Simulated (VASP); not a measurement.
# MnS (F-43m) in VASP: single point with PBE

Aim: the single point of MnS with PBE.

All numbers are computed with VASP 6.6.1; they aren't measurements. Logs are shortened: lines on timing, memory, paths and dates and some standing lists are left out, and cuts for length are marked.

### 1 The cell of the first run

Symmetry: F-43m, No. 216, cubic system. Conventional cell: a = 5.600 Å, b = 5.600 Å, c = 5.600 Å, α = 90.00°, β = 90.00°, γ = 90.00°. Within 3.2 Å of Mn (site symmetry -43m) lie 4 S at 2.42 Å. Within 3.2 Å of S (site symmetry -43m) lie 4 Mn at 2.42 Å.

### 2 Single point, PBE, collinear spin, antiferromagnetic start

Contents of INCAR:

```
SYSTEM = MnS
ALGO     = Normal         ! electronic algorithm
EDIFF    = 1E-7           ! SCF threshold, eV
ENCUT    = 520            ! plane-wave cutoff, eV
GGA      = PE             ! functional
ISIF     = 2              ! what is computed and relaxed
ISMEAR   = -1             ! smearing method
ISPIN    = 2              ! spin polarisation
LASPH    = .TRUE.         ! aspherical terms in the spheres
LCHARG   = .FALSE.        ! write CHGCAR
LMAXMIX  = 4              ! l up to which the mixer works
LORBIT   = 11             ! projections on sites
LREAL    = .FALSE.        ! projectors in reciprocal space
LWAVE    = .FALSE.        ! write WAVECAR
MAGMOM   = 4.5 -4.5 0 0   ! initial moments
NBANDS   = 31             ! bands
NELM     = 150            ! most SCF steps
PREC     = Accurate       ! precision mode
SIGMA    = 0.05           ! smearing width, eV
```

Contents of KPOINTS:

```
k-points
0
G
  8 8 4
  0 0 0
```

Contents of POSCAR:

```
MnS
1.0
    0.0000000000      2.8000000000      2.8000000000
    2.8000000000      0.0000000000      2.8000000000
    5.6000000000      5.6000000000      0.0000000000
Mn S
2 2
Direct
    0.0000000000      0.0000000000      0.0000000000
    0.0000000000      0.0000000000      0.5000000000
    0.2500000000      0.2500000000      0.1250000000
    0.2500000000      0.2500000000      0.6250000000
```

Potentials or basis: VASP PAW PBE potentials, release 64 (Mn_pv, S).

Launch:

```bash
$ cat potpaw_PBE.64/Mn_pv/POTCAR potpaw_PBE.64/S/POTCAR > POTCAR
$ mpirun -np 1 vasp_std > vasp.out
```

OUTCAR:

```text
SYSTEM = MnS
   EDIFF = 1E-7
   ENCUT = 520
   GGA = PE
   ISIF = 2
   ISMEAR = -1
   ISPIN = 2
   LASPH = .TRUE.
   LORBIT = 11
   LREAL = .FALSE.
   NELM = 150
   PREC = Accurate

 ion  position               nearest neighbor table
   1  0.000  0.000  0.000-   3 2.42   4 2.42   3 2.42   3 2.42
   2  0.000  0.000  0.500-   3 2.42   4 2.42   4 2.42   4 2.42
   3  0.250  0.250  0.125-   1 2.42   1 2.42   1 2.42   2 2.42
   4  0.250  0.250  0.625-   2 2.42   2 2.42   1 2.42   2 2.42

  LATTYP: Found a trigonal (rhomboedric) cell.
 ALAT       =     6.8585712798
 COS(alpha) =     0.8333333333

  Lattice vectors:

 A1 = (   5.6000000000,   2.8000000000,  -2.8000000000)
 A2 = (   2.8000000000,   2.8000000000,  -5.6000000000)
 A3 = (   2.8000000000,   5.6000000000,  -2.8000000000)

Analysis of symmetry for initial positions (statically):
=====================================================================
 Subroutine PRICEL returns following result:

  LATTYP: Found a face centered cubic cell.
 ALAT       =     5.6000000000
[... 12 lines left out ...]
 Subroutine GETGRP returns: Found  6 space group operations
 (whereof  6 operations were pure point group operations)
 out of a pool of 12 trial point group operations.

The static configuration has the point symmetry C_3v.

Analysis of symmetry for dynamics (positions and initial velocities):
=====================================================================
 Subroutine PRICEL returns following result:

  LATTYP: Found a face centered cubic cell.
 ALAT       =     5.6000000000
[... 12 lines left out ...]
 Subroutine GETGRP returns: Found  6 space group operations
 (whereof  6 operations were pure point group operations)
 out of a pool of 12 trial point group operations.

The dynamic configuration has the point symmetry C_3v.

Analysis of structural, dynamic, and magnetic symmetry:
=====================================================================
 Subroutine PRICEL returns following result:

  LATTYP: Found a face centered cubic cell.
 ALAT       =     5.6000000000
[... 12 lines left out ...]
 Subroutine GETGRP returns: Found  6 space group operations
 (whereof  6 operations were pure point group operations)
 out of a pool of 12 trial point group operations.

The overall configuration has the point symmetry C_3v.

 Subroutine INISYM returns: Found  6 space group operations
 (whereof  6 operations are pure point group operations),
 and found     2 'primitive' translations

----------------------------------------------------------------------------------------

                                     Primitive cell

  volume of cell :      43.9040

  direct lattice vectors                    reciprocal lattice vectors
     0.000000000  2.800000000  2.800000000    -0.178571429  0.178571429  0.178571429
     2.800000000  0.000000000  2.800000000     0.178571429 -0.178571429  0.178571429
     2.800000000  2.800000000  0.000000000     0.178571429  0.178571429 -0.178571429

  length of vectors
     3.959797975  3.959797975  3.959797975     0.309294787  0.309294787  0.309294787

  position of ions in fractional coordinates (direct lattice)
     0.000000000  0.000000000  0.000000000
     0.250000000  0.250000000  0.250000000

  ion indices of the primitive-cell ions
   primitive index   ion index
                 1           1
                 2           3

----------------------------------------------------------------------------------------

 KPOINTS: k-points

Automatic generation of k-mesh.
 Grid dimensions read from file:
 generate k-points for:    8    8    4

 Generating k-lattice:

  Cartesian coordinates                     Fractional coordinates (reciprocal lattice)
    -0.022321429  0.022321429  0.022321429     0.125000000  0.000000000  0.000000000
     0.022321429 -0.022321429  0.022321429     0.000000000  0.125000000  0.000000000
     0.022321429  0.022321429 -0.022321429     0.000000000  0.000000000  0.250000000

  Length of vectors
     0.038661848  0.038661848  0.038661848

  Shift w.r.t. Gamma in fractional coordinates (k-lattice)
     0.000000000  0.000000000  0.000000000

[... 22 lines left out ...]
 Found     35 irreducible k-points:

 Following reciprocal coordinates:
            Coordinates               Weight
  0.000000  0.000000  0.000000      1.000000
  0.125000  0.000000  0.000000      6.000000
  0.250000  0.000000  0.000000      6.000000
  0.375000  0.000000  0.000000      6.000000
  0.500000  0.000000  0.000000      3.000000
  0.125000  0.125000  0.000000      6.000000
[... 16 lines left out ...]
  0.500000  0.000000  0.250000      6.000000
 -0.250000  0.000000  0.250000      6.000000
 [... further k-points ...]
   k-points           NKPTS =     35   k-points in BZ     NKDIM =     35   number of bands    NBANDS=     31
   number of dos      NEDOS =    301   number of ions     NIONS =      4
   total plane-waves  NPLWV =  54000
   dimension x,y,z NGX =    30 NGY =   30 NGZ =   60
   dimension x,y,z NGXF=    60 NGYF=   60 NGZF=  120
   ions per type =               2   2
   NGX,Y,Z   is equivalent  to a cutoff of  12.60, 12.60, 12.60 a.u.
   NGXF,Y,Z  is equivalent  to a cutoff of  25.19, 25.19, 25.19 a.u.
 SYSTEM =  MnS
   PREC   = accura    normal or accurate (medium, high low for compatibility)
   ISTART =      0    job   : 0-new  1-cont  2-samecut
   ICHARG =      2    charge: 1-file 2-atom 10-const
   ISPIN  =      2    spin polarized calculation?
   LNONCOLLINEAR =      F non collinear calculations
   LSORBIT =      F    spin-orbit coupling
   LASPH  =      T    aspherical Exc in radial PAW
   ENCUT  =  520.0 eV  38.22 Ry    6.18 a.u.   7.36  7.36 14.73*2*pi/ulx,y,z
   NELM   =    150;   NELMIN=  2; NELMDL= -5     # of ELM steps
   EDIFF  = 0.1E-06   stopping-criterion for ELM
   LREAL  =      F    real-space projection
   EDIFFG = 0.1E-05   stopping-criterion for IOM
   NSW    =      0    number of steps for IOM
   IBRION =     -1    ionic relax: 0-MD 1-quasi-New 2-CG
   NFREE  =      0    steps in history (QN), initial steepest desc. (CG)
   ISIF   =      2    stress and relaxation
   ISYM   =      2    0-nonsym 1-usesym 2-fastsym
   POTIM  = 0.5000    time-step for ionic-motion
   TEBEG  =    0.0;   TEEND  =   0.0 temperature during run
   PSTRESS=    0.0 pullay stress
   NELECT =      38.0000    total number of electrons
   NUPDOWN=      -1.0000    fix difference up-down
   EMIN   =  10.00;   EMAX   =-10.00  energy-range for DOS
   EFERMI =   0.00;   METHOD = LEGACY
   ISMEAR =    -1;   SIGMA  =   0.05  broadening in eV -4-tet -1-fermi 0-gaus
   EFERMI_NEDOS =   21; number of points for ismear=-14 and -15
   IALGO  =     38    algorithm
   IMIX   =      4    mixing-type and parameters
     AMIX     =   0.40;   BMIX     =  1.00
     AMIX_MAG =   1.60;   BMIX_MAG =  1.00
  volume/ion in A,a.u.               =      21.95       148.14
  Fermi-wavevector in a.u.,A,eV,Ry     =   1.238297  2.340041 20.862879  1.533378
  Thomas-Fermi vector in A             =   2.372828
   LORBIT       =     11    0 simple, 1 ext, 2 COOP (PROOUT), +10 PAW based schemes
   GGA     = PE    functional components
   LHFCALC =     F    Hartree Fock is set to
   AEXX    =    0.0000 exact exchange contribution
   IVDW    =     0    specifies the selected vdW correction
   LEPSILON=     F    determine dielectric tensor
   LRPA    =     F    only Hartree local field effects (RPA)
 spin polarized calculation
  energy-cutoff  :      520.00
  volume of cell :       87.81
 maximum number of plane-waves:      2413
 NGX is ok and might be reduce to    30
   NGX = 15   NGY = 15   NGZ = 29

 number of electron      37.9999974 magnetization      -0.0000000

 number of electron      37.9999974 magnetization       0.0000000

 Free energy of the ion-electron system (eV)
  ---------------------------------------------------
  ext. energy  EPLUGINS =         0.00000000
  ---------------------------------------------------
  free energy    TOTEN  =       -28.62696052 eV

  energy without entropy =      -28.62693092  energy(sigma->0) =      -28.62694572

 E-fermi :   4.4504     XC(G=0):  -9.3279

 val. band max:        4.0722061784   @ k =   0.0000   0.0000   0.0000
 cond. band min:       4.8843115046   @ k =  -0.2500   0.3750   0.2500
 fundamental gap:      0.8121053262
 Fermi energy:         4.4503683964

 spin component 1

 k-point     1 :       0.0000    0.0000    0.0000
  band No.  band energies     occupation
      1     -46.1440      1.00000
      2     -46.1440      1.00000
      3     -46.1001      1.00000
      4     -41.6991      1.00000
      5     -41.6801      1.00000
      6     -41.6801      1.00000
[... 805 lines left out ...]
     30      11.5370      0.00000
     31      12.0205      0.00000

 [... further k-points ...]

 spin component 2

 k-point     1 :       0.0000    0.0000    0.0000
  band No.  band energies     occupation
      1     -46.1440      1.00000
      2     -46.1440      1.00000
      3     -46.1001      1.00000
      4     -41.6991      1.00000
      5     -41.6801      1.00000
      6     -41.6801      1.00000
[... 805 lines left out ...]
     30      11.5370      0.00000
     31      12.0205      0.00000

 [... further k-points ...]

------------------------ aborting loop because EDIFF is reached ----------------------------------------

  FORCE on cell =-STRESS in cart. coord.  units (eV):
  Direction    XX          YY          ZZ          XY          YZ          ZX
  --------------------------------------------------------------------------------------
  -------------------------------------------------------------------------------------
  Total       -1.1644730     -1.1644730     -1.1644730     -0.8224450      0.8224450      0.8224450
  in kB      -21.2474059    -21.2474059    -21.2474059    -15.0066368     15.0066368     15.0066368
  external PRESSURE =     -21.2474059 kB  Pullay stress =       0.0000000 kB

 VOLUME and BASIS-vectors are now :
 -----------------------------------------------------------------------------
  energy-cutoff  :      520.00
  volume of cell :       87.81
      direct lattice vectors                 reciprocal lattice vectors
     0.000000000  2.800000000  2.800000000    -0.178571429  0.178571429  0.178571429
     2.800000000  0.000000000  2.800000000     0.178571429 -0.178571429  0.178571429
     5.600000000  5.600000000  0.000000000     0.089285714  0.089285714 -0.089285714

 POSITION                                       TOTAL-FORCE (eV/Angst)
 -----------------------------------------------------------------------------------
      0.00000      0.00000      0.00000        -0.195313     -0.195313      0.195313
      2.80000      2.80000      0.00000        -0.195313     -0.195313      0.195313
      1.40000      1.40000      1.40000         0.195313      0.195313     -0.195313
      4.20000      4.20000      1.40000         0.195313      0.195313     -0.195313
 -----------------------------------------------------------------------------------
    total drift:                               -0.000007     -0.000007      0.000005

  FREE ENERGIE OF THE ION-ELECTRON SYSTEM (eV)
  ---------------------------------------------------
  free  energy   TOTEN  =       -28.6269605211 eV

  energy  without entropy=      -28.6269309196  energy(sigma->0) =      -28.62694572

 total charge

# of ion       s       p       d       tot
------------------------------------------
    1        0.255   6.202   4.930  11.387
    2        0.255   6.202   4.930  11.387
    3        1.314   2.434   0.000   3.748
    4        1.314   2.434   0.000   3.748
--------------------------------------------------
tot          3.139  17.272   9.860  30.271

 magnetization (x)

# of ion       s       p       d       tot
------------------------------------------
    1        0.033   0.049   4.089   4.170
    2       -0.033  -0.049  -4.089  -4.170
    3        0.005   0.033   0.000   0.038
    4       -0.005  -0.033   0.000  -0.038
--------------------------------------------------
tot          0.000   0.000   0.000   0.000
```

Run time: 5.2 min. Hardware: 1 thread of AMD EPYC 7R43 (Zen 3), shared host; peak memory 0.29 GiB.

Results:

```yaml
Free_energy: -28.6270 eV
Pressure: -2.1 GPa
Band_gap_on_the_k_mesh: 0.81 eV
Net_moment: 0.00 μB per cell
Site_moments: Mn +4.17, -4.17; S +0.04, -0.04 μB
Valence_electrons_inside_the_program's_atomic_spheres: Mn 11.39; S 3.75
```

Caveat: the antiferromagnetic order is the one typed at the start, and another may lie lower. A k mesh can miss the band edges.
